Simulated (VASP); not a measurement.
Here is a VASP 6.6.1 calculation.

Contents of INCAR:

```
SYSTEM = Zr6TaO16
PREC     = Accurate       ! precision mode
ENCUT    = 520            ! plane-wave cutoff, eV
EDIFF    = 1E-6           ! SCF threshold, eV
ISMEAR   = -1             ! smearing method
SIGMA    = 0.01           ! smearing width, eV
LREAL    = .False.        ! projectors in reciprocal space
LASPH    = .True.         ! aspherical terms in the spheres
NELM     = 120            ! most SCF steps
ALGO     = Normal         ! electronic algorithm
ISIF     = 2              ! what is computed and relaxed
LWAVE    = .False.        ! write WAVECAR
LCHARG   = .True.         ! write CHGCAR
GGA      = PE             ! functional
LELF     = .True.         ! ELF
LVHAR    = .True.       
NELECT   = 182.0        
NBANDS   = 106            ! bands
GGA_COMPAT= .False.
```

File KPOINTS:

```
Automatic mesh
0
Gamma
  1 1 1
  0 0 0
```

The input POSCAR:

```
Zr6TaO16
1.0
   -3.6208091400      3.6208091400      5.2841687500
    3.6208091400     -3.6208091400      5.2841687500
    3.6208091400      3.6208091400     -5.2841687500
Zr Ta O
6 1 16
Direct
   -0.0540936373      0.0209481194      0.0025563252
    0.0288284353      0.5618041715      0.5598782636
    0.4881830447      0.0517304414      0.5169065835
    0.5568146747      0.5159844900      0.0619910969
    0.0028900123      0.0427512893      0.5663443254
    0.5030872618      0.0298973954      0.0224386426
   -0.5059019807      0.5266341412     -0.4718986730
    0.5479538957      0.2162718647      0.3684237558
    0.3641176562      0.6855558710      0.7270434811
    0.8660626897      0.1388808434      0.7579478200
    0.9021479446      0.6881747603      0.3238524834
    0.1029932145      0.3479949531      0.6535263489
    0.1799784940      0.9278202307      0.2268456641
    0.7380887608      0.3092407247      0.1653602945
    0.5905264336      0.8637895188      0.6826678127
    0.3483693480      0.1114447526      0.7476722869
    0.3966377793      0.4599178689      0.1993307104
    0.8049372586     -0.0416660823      0.1609444763
    0.8224055874      0.6202491284      0.6814156246
    0.1641619441      0.3308629036      0.3018229576
    0.1455059040      0.9262643828      0.8375657258
    0.5484849573      0.3993539960      0.7428855064
    0.5355013477      0.8193517526      0.2305316130
```

Potentials or basis: VASP PAW PBE potentials, release 64 (Zr_sv, Ta_pv, O).

Run with:

```sh
$ cat potpaw_PBE.64/Zr_sv/POTCAR potpaw_PBE.64/Ta_pv/POTCAR potpaw_PBE.64/O/POTCAR > POTCAR
$ mpirun -np 1 vasp_gam > vasp.out
```

(1) Predict the largest force.

Answers

(1) 0.144 eV/Å.

Caveat: the k points lie up to 1.05 Å⁻¹ apart; the cell carries a net charge on a neutralising background, which shifts energy and pressure.

The PBE single point behind this (23 atoms in its input) took 2.3 min of wall time on one MPI rank of Intel Xeon 8259CL. The host was shared, so the time is rough.
